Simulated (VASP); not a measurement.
**Gap of BiClO, level by level**

How does the gap of BiClO depend on the functional? The levels: LDA, PBEsol, r2SCAN, TB-mBJ, AM05, HSE06, r2SCANh, B3LYP, PBEsol + SOC and TB-mBJ + SOC. LASPH is on for some levels and off for others; the table marks which. The start is a cell from a database of measured crystal structures.

Main program and level: VASP 6.6.1; LDA; plane waves and PAW (Bi_d, Cl, O), in the first sound run; inputs show where later runs differ.

## Step 1: Starting point

Symmetry: P4/nmm, No. 129, tetragonal system. The conventional cell has a = 3.886 Å, b = 3.886 Å, c = 7.349 Å, α = 90.00°, β = 90.00°, γ = 90.00°. Nearest to Bi lie 4 O at 2.31 Å and 4 Cl at 3.06 Å. Nearest to Cl lie 4 Bi at 3.06 Å. O has 4 Bi at 2.31 Å nearest. Farther neighbours and most contacts between anions are not listed.

Coordinates:

```
Bi Cl O
1.0
     3.88551    0.00000    0.00000
     0.00000    3.88551    0.00000
     0.00000    0.00000    7.34890
Bi Cl O
2 2 2
Cartesian
  1.9428 0.0000 2.4181
  0.0000 1.9428 4.9308
  0.0000 1.9428 1.0818
  1.9428 0.0000 6.2671
  0.0000 0.0000 3.6745
  1.9428 1.9428 3.6745
```

## Step 2: Bands with LDA, k 4×4×2

Levels along the symmetry lines show where the bands peak and cross; KPOINTS_OPT computes them in the converged potential. LDA, the lowest rung, knows the local density alone.

File INCAR:

```
SYSTEM = BiClO
PREC = Accurate
ENCUT = 520
EDIFF = 1E-06
NELM = 100
ISMEAR = 0
SIGMA = 0.02
LREAL = .FALSE.
ALGO = Normal
GGA = CA
NBANDS = 44
LORBIT = 11
LWAVE = .FALSE.
LCHARG = .FALSE.
KPAR = 4
NCORE = 2
```

File POSCAR:

```
BiClO
1.0
    3.8855100000      0.0000000000      0.0000000000
    0.0000000000      3.8855100000      0.0000000000
    0.0000000000      0.0000000000      7.3489000000
Bi Cl O
2 2 2
Direct
    0.5000000000      0.0000000000      0.3290400000
    0.0000000000      0.5000000000      0.6709600000
    0.0000000000      0.5000000000      0.1472000000
    0.5000000000      0.0000000000      0.8528000000
    0.0000000000      0.0000000000      0.5000000000
    0.5000000000      0.5000000000      0.5000000000
```

File KPOINTS:

```
Automatic mesh
0
Gamma
4 4 2
0 0 0
```

File KPOINTS_OPT:

```
Line mode
16
Line-mode
Reciprocal
  0.00000000   0.00000000   0.00000000 GAMMA
  0.00000000   0.50000000   0.00000000 X

  0.00000000   0.50000000   0.00000000 X
  0.50000000   0.50000000   0.00000000 M

  0.50000000   0.50000000   0.00000000 M
  0.00000000   0.00000000   0.00000000 GAMMA

  0.00000000   0.00000000   0.00000000 GAMMA
  0.00000000   0.00000000   0.50000000 Z

  0.00000000   0.00000000   0.50000000 Z
  0.00000000   0.50000000   0.50000000 R

  0.00000000   0.50000000   0.50000000 R
  0.50000000   0.50000000   0.50000000 A

  0.50000000   0.50000000   0.50000000 A
  0.00000000   0.00000000   0.50000000 Z

  0.00000000   0.50000000   0.00000000 X
  0.00000000   0.50000000   0.50000000 R

  0.50000000   0.50000000   0.00000000 M
  0.50000000   0.50000000   0.50000000 A
```

Potentials, in the order of the species: Bi_d, Cl and O (PBE family, release 64).

Launch:

```console
> mpirun -np 8 vasp_std
```

Numbers of over 12 decimals in the logs are rounded to 6 here.

What it wrote:

```text
[banner, memory and clock lines left out]
running    8 mpi-ranks, on    1 nodes
 distrk:  each k-point on    2 cores,    4 groups
 distr:  one band on    2 cores,    1 groups

 POSCAR found type information on POSCAR BiClO
 POSCAR found :  3 types and       6 ions
|                                                                             |
|               ----> ADVICE to this user running VASP <----                  |
|                                                                             |
|     You enforced a specific xc type in the INCAR file but a different       |
|     [... a line on the potential file left out ...]
|     I HOPE YOU KNOW WHAT YOU ARE DOING!                                     |
|                                                                             |

 LDA part: xc-table for (Slater(with rela. corr.)+CA(PZ))
 , standard interpolation
 POSCAR, INCAR and KPOINTS ok, starting setup
 FFT: planning ... GRIDC
 FFT: planning ... GRID_SOFT
 FFT: planning ... GRID
 WAVECAR not read
 entering main loop
       N       E                     dE             d eps       ncg     rms          rms(c)
DAV:   1     0.660047534472E+03    0.66005E+03   -0.26810E+04  1056   0.146E+03
DAV:   2     0.629513072557E+02   -0.59710E+03   -0.56058E+03  1080   0.424E+02
DAV:   3    -0.322777649596E+02   -0.95229E+02   -0.91917E+02  1240   0.168E+02
DAV:   4    -0.371194357638E+02   -0.48417E+01   -0.48112E+01  1260   0.395E+01
DAV:   5    -0.372959935152E+02   -0.17656E+00   -0.17650E+00  1512   0.769E+00    0.118E+01
DAV:   6    -0.334030795655E+02    0.38929E+01   -0.11032E+01  1552   0.346E+01    0.530E+00
DAV:   7    -0.332282961772E+02    0.17478E+00   -0.27412E+00  1212   0.757E+00    0.295E+00
DAV:   8    -0.331913518833E+02    0.36944E-01   -0.44576E-01  1240   0.294E+00    0.112E+00
DAV:   9    -0.331800202127E+02    0.11332E-01   -0.29230E-02  1652   0.121E+00    0.394E-01
DAV:  10    -0.331794525281E+02    0.56768E-03   -0.95798E-03  1340   0.650E-01    0.100E-01
DAV:  11    -0.331794399846E+02    0.12543E-04   -0.53987E-04  1284   0.128E-01    0.376E-02
DAV:  12    -0.331794369789E+02    0.30057E-05   -0.89927E-05  1348   0.721E-02    0.608E-03
DAV:  13    -0.331794372300E+02   -0.25110E-06   -0.16263E-05  1352   0.224E-02    0.568E-03
DAV:  14    -0.331794369766E+02    0.25341E-06   -0.22746E-06   824   0.898E-03
   1 F= -.33179437E+02 E0= -.33179437E+02  d E =-.169027E-38
 Start KPOINTS_OPT (optional k-point list driver)
k-point batch [1-12\144]
       N       E                     dE             ncg
DAV:   1     0.364352426781E+04   -0.25173E+04     1056
DAV:   2    -0.334028024255E+04   -0.69838E+04     1056
DAV:   3    -0.448116968611E+04   -0.11409E+04     1216
DAV:   4    -0.454212664542E+04   -0.60957E+02     1280
DAV:   5    -0.454413834016E+04   -0.20117E+01     1384
DAV:   6    -0.454419438358E+04   -0.56043E-01     1368
DAV:   7    -0.454419784022E+04   -0.34566E-02     1552
DAV:   8    -0.454419785752E+04   -0.17297E-04     1332
DAV:   9    -0.454419785778E+04   -0.26248E-06      824
[...]
k-point batch [133-144\144]
       N       E                     dE             ncg
DAV:   1     0.338362597693E+04   -0.21281E+05     1064
DAV:   2    -0.354287284551E+04   -0.69265E+04     1072
DAV:   3    -0.462106985498E+04   -0.10782E+04     1260
DAV:   4    -0.467217744111E+04   -0.51108E+02     1276
DAV:   5    -0.467398879196E+04   -0.18114E+01     1568
DAV:   6    -0.467401643147E+04   -0.27640E-01     1380
DAV:   7    -0.467401708735E+04   -0.65588E-03     1576
DAV:   8    -0.467401709811E+04   -0.10765E-04     1364
DAV:   9    -0.467401709831E+04   -0.19161E-06      888
```

The job ended after 44 s (8 MPI ranks of Intel Xeon 6975P-C (Granite Rapids), shared host; peak memory 1.5 GiB; 5.7 min of CPU time).

Lines that name or quote the potential files are left out of all logs, and their timing lines are given in words.

Parts of OUTCAR (step 2):

```text
ion  position               nearest neighbor table
   1  0.500  0.000  0.329-   5 2.31   6 2.31   6 2.31   5 2.31   3 3.06   3 3.06   3 3.06   3 3.06
                             2 3.72   2 3.72   2 3.72   2 3.72
   2  0.000  0.500  0.671-   5 2.31   6 2.31   5 2.31   6 2.31   4 3.06   4 3.06   4 3.06   4 3.06
                             1 3.72   1 3.72   1 3.72   1 3.72
   3  0.000  0.500  0.147-   1 3.06   1 3.06   1 3.06   1 3.06
   4  0.500  0.000  0.853-   2 3.06   2 3.06   2 3.06   2 3.06
   5  0.000  0.000  0.500-   1 2.31   2 2.31   2 2.31   1 2.31
   6  0.500  0.500  0.500-   1 2.31   2 2.31   1 2.31   2 2.31

  LATTYP: Found a simple tetragonal cell.
 ALAT       =     3.8855100000
 C/A-ratio  =     1.8913604649

 Subroutine GETGRP returns: Found 16 space group operations
 (whereof  8 operations were pure point group operations)

The static configuration has the point symmetry D_2d.
 The point group associated with its full space group is D_4h.

 Found     12 irreducible k-points:

   k-points           NKPTS =     12   k-points in BZ     NKDIM =     12   number of bands    NBANDS=     44

   dimension x,y,z NGX =    30 NGY =   30 NGZ =   56
   dimension x,y,z NGXF=    60 NGYF=   60 NGZF=  112

   ENCUT  =  520.0 eV  38.22 Ry    6.18 a.u.   7.22  7.22 13.66*2*pi/ulx,y,z

   NELECT =      56.0000    total number of electrons

 k-points in reciprocal lattice and weights: Automatic mesh
   0.00000000  0.00000000  0.00000000       0.031
   0.25000000  0.00000000  0.00000000       0.125
   0.50000000  0.00000000  0.00000000       0.062
   0.25000000  0.25000000  0.00000000       0.125
   0.50000000  0.25000000  0.00000000       0.125
   0.50000000  0.50000000  0.00000000       0.031
   0.00000000  0.00000000  0.50000000       0.031
   0.25000000  0.00000000  0.50000000       0.125
   0.50000000  0.00000000  0.50000000       0.062
   0.25000000  0.25000000  0.50000000       0.125
   0.50000000  0.25000000  0.50000000       0.125
   0.50000000  0.50000000  0.50000000       0.031

 average (electrostatic) potential at core
       1-104.9930       2-104.9930       3 -89.1534       4 -89.1534       5 -69.0980
       6 -69.0980

 E-fermi :   4.6270

 k-point     1 :       0.0000    0.0000    0.0000
  band No.  band energies     occupation
    ...
     24       3.0718      2.00000
     25       3.4609      2.00000
     26       3.4609      2.00000
     27       3.5216      2.00000
     28       3.7252      2.00000
     29       7.5068      0.00000
     30       8.1829      0.00000
     31       9.7462      0.00000
     32       9.7462      0.00000
     33      11.6340      0.00000
    ...

 k-point     2 :       0.2500    0.0000    0.0000
  band No.  band energies     occupation
    ...
     24       3.2299      2.00000
     25       3.4896      2.00000
     26       3.9948      2.00000
     27       4.1241      2.00000
     28       4.2369      2.00000
     29       8.7271      0.00000
     30       9.0838      0.00000
     31       9.2647      0.00000
     32       9.4455      0.00000
     33      10.1190      0.00000
    ...

 k-point     3 :       0.5000    0.0000    0.0000
  band No.  band energies     occupation
    ...
     24       3.5030      2.00000
     25       3.6037      2.00000
     26       3.6037      2.00000
     27       4.4353      2.00000
     28       4.4353      2.00000
     29       9.0161      0.00000
     30       9.0161      0.00000
     31       9.6411      0.00000
     32       9.6411      0.00000
     33      10.2829      0.00000
    ...

  Total       -1.9968726     -1.9968726     -1.6482571      0.0000000     -0.0000000      0.0000000
  in kB      -28.8364993    -28.8364993    -23.8022015      0.0000000     -0.0000000      0.0000000
  external PRESSURE =     -27.1584001 kB  Pullay stress =       0.0000000 kB

  energy-cutoff  :      520.00
  volume of cell :      110.95
      direct lattice vectors                 reciprocal lattice vectors
     3.885510000  0.000000000  0.000000000     0.257366472  0.000000000  0.000000000
     0.000000000  3.885510000  0.000000000     0.000000000  0.257366472  0.000000000
     0.000000000  0.000000000  7.348900000     0.000000000  0.000000000  0.136074787

 POSITION                                       TOTAL-FORCE (eV/Angst)
 -----------------------------------------------------------------------------------
      1.94276      0.00000      2.41808         0.000000      0.000000      0.001649
      0.00000      1.94276      4.93082         0.000000      0.000000     -0.001649
      0.00000      1.94276      1.08176         0.000000      0.000000      0.106211
      1.94276      0.00000      6.26714         0.000000      0.000000     -0.106211
      0.00000      0.00000      3.67445        -0.000000      0.000000      0.000000
      1.94276      1.94276      3.67445         0.000000      0.000000      0.000000
 -----------------------------------------------------------------------------------
    total drift:                                0.000000      0.000000      0.000000

  FREE ENERGIE OF THE ION-ELECTRON SYSTEM (eV)
  ---------------------------------------------------
  free  energy   TOTEN  =       -33.1794369766 eV

  energy  without entropy=      -33.1794369766  energy(sigma->0) =      -33.17943698

 total charge
# of ion       s       p       d       tot
------------------------------------------
    1        1.644   0.853  10.021  12.518
    2        1.644   0.853  10.021  12.518
    3        1.587   3.461   0.000   5.048
    4        1.587   3.461   0.000   5.048
    5        1.564   3.397   0.000   4.961
    6        1.564   3.397   0.000   4.961
--------------------------------------------------
tot          9.589  15.421  20.043  45.053

[... 3 further parts left out ...]
```

Spin-orbit coupling is off here; with elements this heavy it splits and shifts levels by tenths of an eV or more. The PAW data sets were made with PBE, though LDA sets exist; this is a small mismatch. At this level the cell is under a tension of 2.7 GPa, so at these settings it is away from equilibrium.

This step gave:

```yaml
scf_cycles: 14
electrons: 56
bands: 44
irreducible_k_points: 12
symmetry_operations: 16
free_energy_toten: -33.18 eV
fermi_energy: 4.627 eV
pressure: -2.716 GPa
metallic: no
least_gap_on_mesh_and_path: 2.476 eV
least_direct_gap_on_mesh_and_path: 2.851 eV
valence_top_at_k: 0, 0.4, 0.5
conduction_bottom_at_k: 0, 0, 0.5
least_direct_gap_at_k: 0, 0, 0.5
```

Electronic bands along the path, in eV, zero at the valence-band top; v1 is the highest filled band, c1 the lowest empty one:

| point | v4 | v3 | v2 | v1 | c1 | c2 | c3 | c4 |
| --- | --- | --- | --- | --- | --- | --- | --- | --- |
| Γ | -1.07 | -1.07 | -1.01 | -0.81 | 2.98 | 3.65 | 5.22 | 5.22 |
| 0.47 of the way | -1.05 | -0.54 | -0.44 | -0.34 | 4.13 | 4.45 | 4.71 | 4.94 |
| X | -0.93 | -0.93 | -0.09 | -0.09 | 4.49 | 4.49 | 5.11 | 5.11 |
| 0.53 of the way | -1.05 | -1.05 | -0.72 | -0.72 | 4.45 | 4.45 | 5.37 | 5.37 |
| M | -0.72 | -0.72 | -0.70 | -0.70 | 4.01 | 4.01 | 5.72 | 5.72 |
| 0.53 of the way | -0.85 | -0.58 | -0.43 | -0.39 | 3.84 | 4.88 | 4.92 | 5.56 |
| Γ | -1.07 | -1.07 | -1.01 | -0.81 | 2.98 | 3.65 | 5.22 | 5.22 |
| 0.47 of the way | -0.93 | -0.93 | -0.79 | -0.58 | 2.74 | 3.29 | 5.22 | 5.22 |
| Z | -0.78 | -0.78 | -0.41 | -0.38 | 2.48 | 2.81 | 5.23 | 5.23 |
| 0.53 of the way | -0.81 | -0.80 | -0.61 | -0.15 | 4.10 | 4.32 | 5.03 | 5.09 |
| R | -0.72 | -0.72 | -0.09 | -0.09 | 4.28 | 4.28 | 5.20 | 5.20 |
| 0.47 of the way | -0.92 | -0.92 | -0.59 | -0.59 | 3.99 | 3.99 | 5.63 | 5.63 |
| A | -1.42 | -1.42 | -0.70 | -0.70 | 4.43 | 4.43 | 5.95 | 5.95 |
| 0.53 of the way | -1.01 | -0.79 | -0.53 | -0.40 | 3.46 | 4.60 | 5.04 | 5.58 |
| Z | -0.78 | -0.78 | -0.41 | -0.38 | 2.48 | 2.81 | 5.23 | 5.23 |
| jump to X | -0.93 | -0.93 | -0.09 | -0.09 | 4.49 | 4.49 | 5.11 | 5.11 |
| 0.47 of the way | -0.82 | -0.82 | -0.09 | -0.09 | 4.39 | 4.39 | 5.15 | 5.15 |
| R | -0.72 | -0.72 | -0.09 | -0.09 | 4.28 | 4.28 | 5.20 | 5.20 |
| jump to M | -0.72 | -0.72 | -0.70 | -0.70 | 4.01 | 4.01 | 5.72 | 5.72 |
| 0.47 of the way | -1.00 | -1.00 | -0.70 | -0.70 | 4.19 | 4.19 | 5.83 | 5.83 |
| A | -1.42 | -1.42 | -0.70 | -0.70 | 4.43 | 4.43 | 5.95 | 5.95 |

Of the projections kept (Bi, Cl, O), the largest for each band there; the rest of the weight can lie on other orbitals:

| point | v4 | v3 | v2 | v1 | c1 | c2 | c3 | c4 |
| --- | --- | --- | --- | --- | --- | --- | --- | --- |
| Γ | Cl 0.65 | Cl 0.65 | Cl 0.54 | O 0.46 | Bi 0.74 | Bi 0.69 | Bi 0.73 | Bi 0.73 |
| X | Cl 0.69 | Cl 0.69 | Cl 0.43 | Cl 0.43 | Bi 0.55 | Bi 0.55 | Bi 0.80 | Bi 0.80 |
| M | Cl 0.72 | Cl 0.72 | O 0.98 | O 0.98 | Bi 0.67 | Bi 0.67 | Bi 0.68 | Bi 0.68 |
| Γ | Cl 0.65 | Cl 0.65 | Cl 0.54 | O 0.46 | Bi 0.74 | Bi 0.69 | Bi 0.73 | Bi 0.73 |
| Z | Cl 0.89 | Cl 0.89 | O 0.66 | Cl 0.88 | Bi 0.79 | Bi 0.86 | Bi 0.78 | Bi 0.78 |
| R | Cl 0.54 | Cl 0.54 | Cl 0.53 | Cl 0.53 | Bi 0.58 | Bi 0.58 | Bi 0.78 | Bi 0.78 |

Force by atom:

| atom | x (eV/Å) | y (eV/Å) | z (eV/Å) | size |
| --- | --- | --- | --- | --- |
| Bi1 | 0.000 | 0.000 | 0.002 | 0.002 |
| Bi2 | 0.000 | 0.000 | -0.002 | 0.002 |
| Cl3 | 0.000 | 0.000 | 0.106 | 0.106 |
| Cl4 | 0.000 | 0.000 | -0.106 | 0.106 |
| O5 | 0.000 | 0.000 | 0.000 | 0.000 |
| O6 | 0.000 | 0.000 | 0.000 | 0.000 |

The gap is 2.48 eV, indirect.

[end of part 1 of 6]

[Lines on the potential files, build, host, timing and source positions are cut from VASP's logs without a mark.]

[Logs are printed without paths, hosts, clocks, repeated set-up lines and the standing remarks that a program may print on its own settings, such as how far it seeks lower states.]

[Hosts, paths, dates, database ids (printed as entryN), source tags and the programs' standing remarks are cut or masked in the printed files.]

[A measured line is paired with the nearest computed mode of its activity, which favours agreement.]

[In band tables of VASP the shares of atoms and orbitals are scaled to a sum of 1 inside the atoms' spheres.]
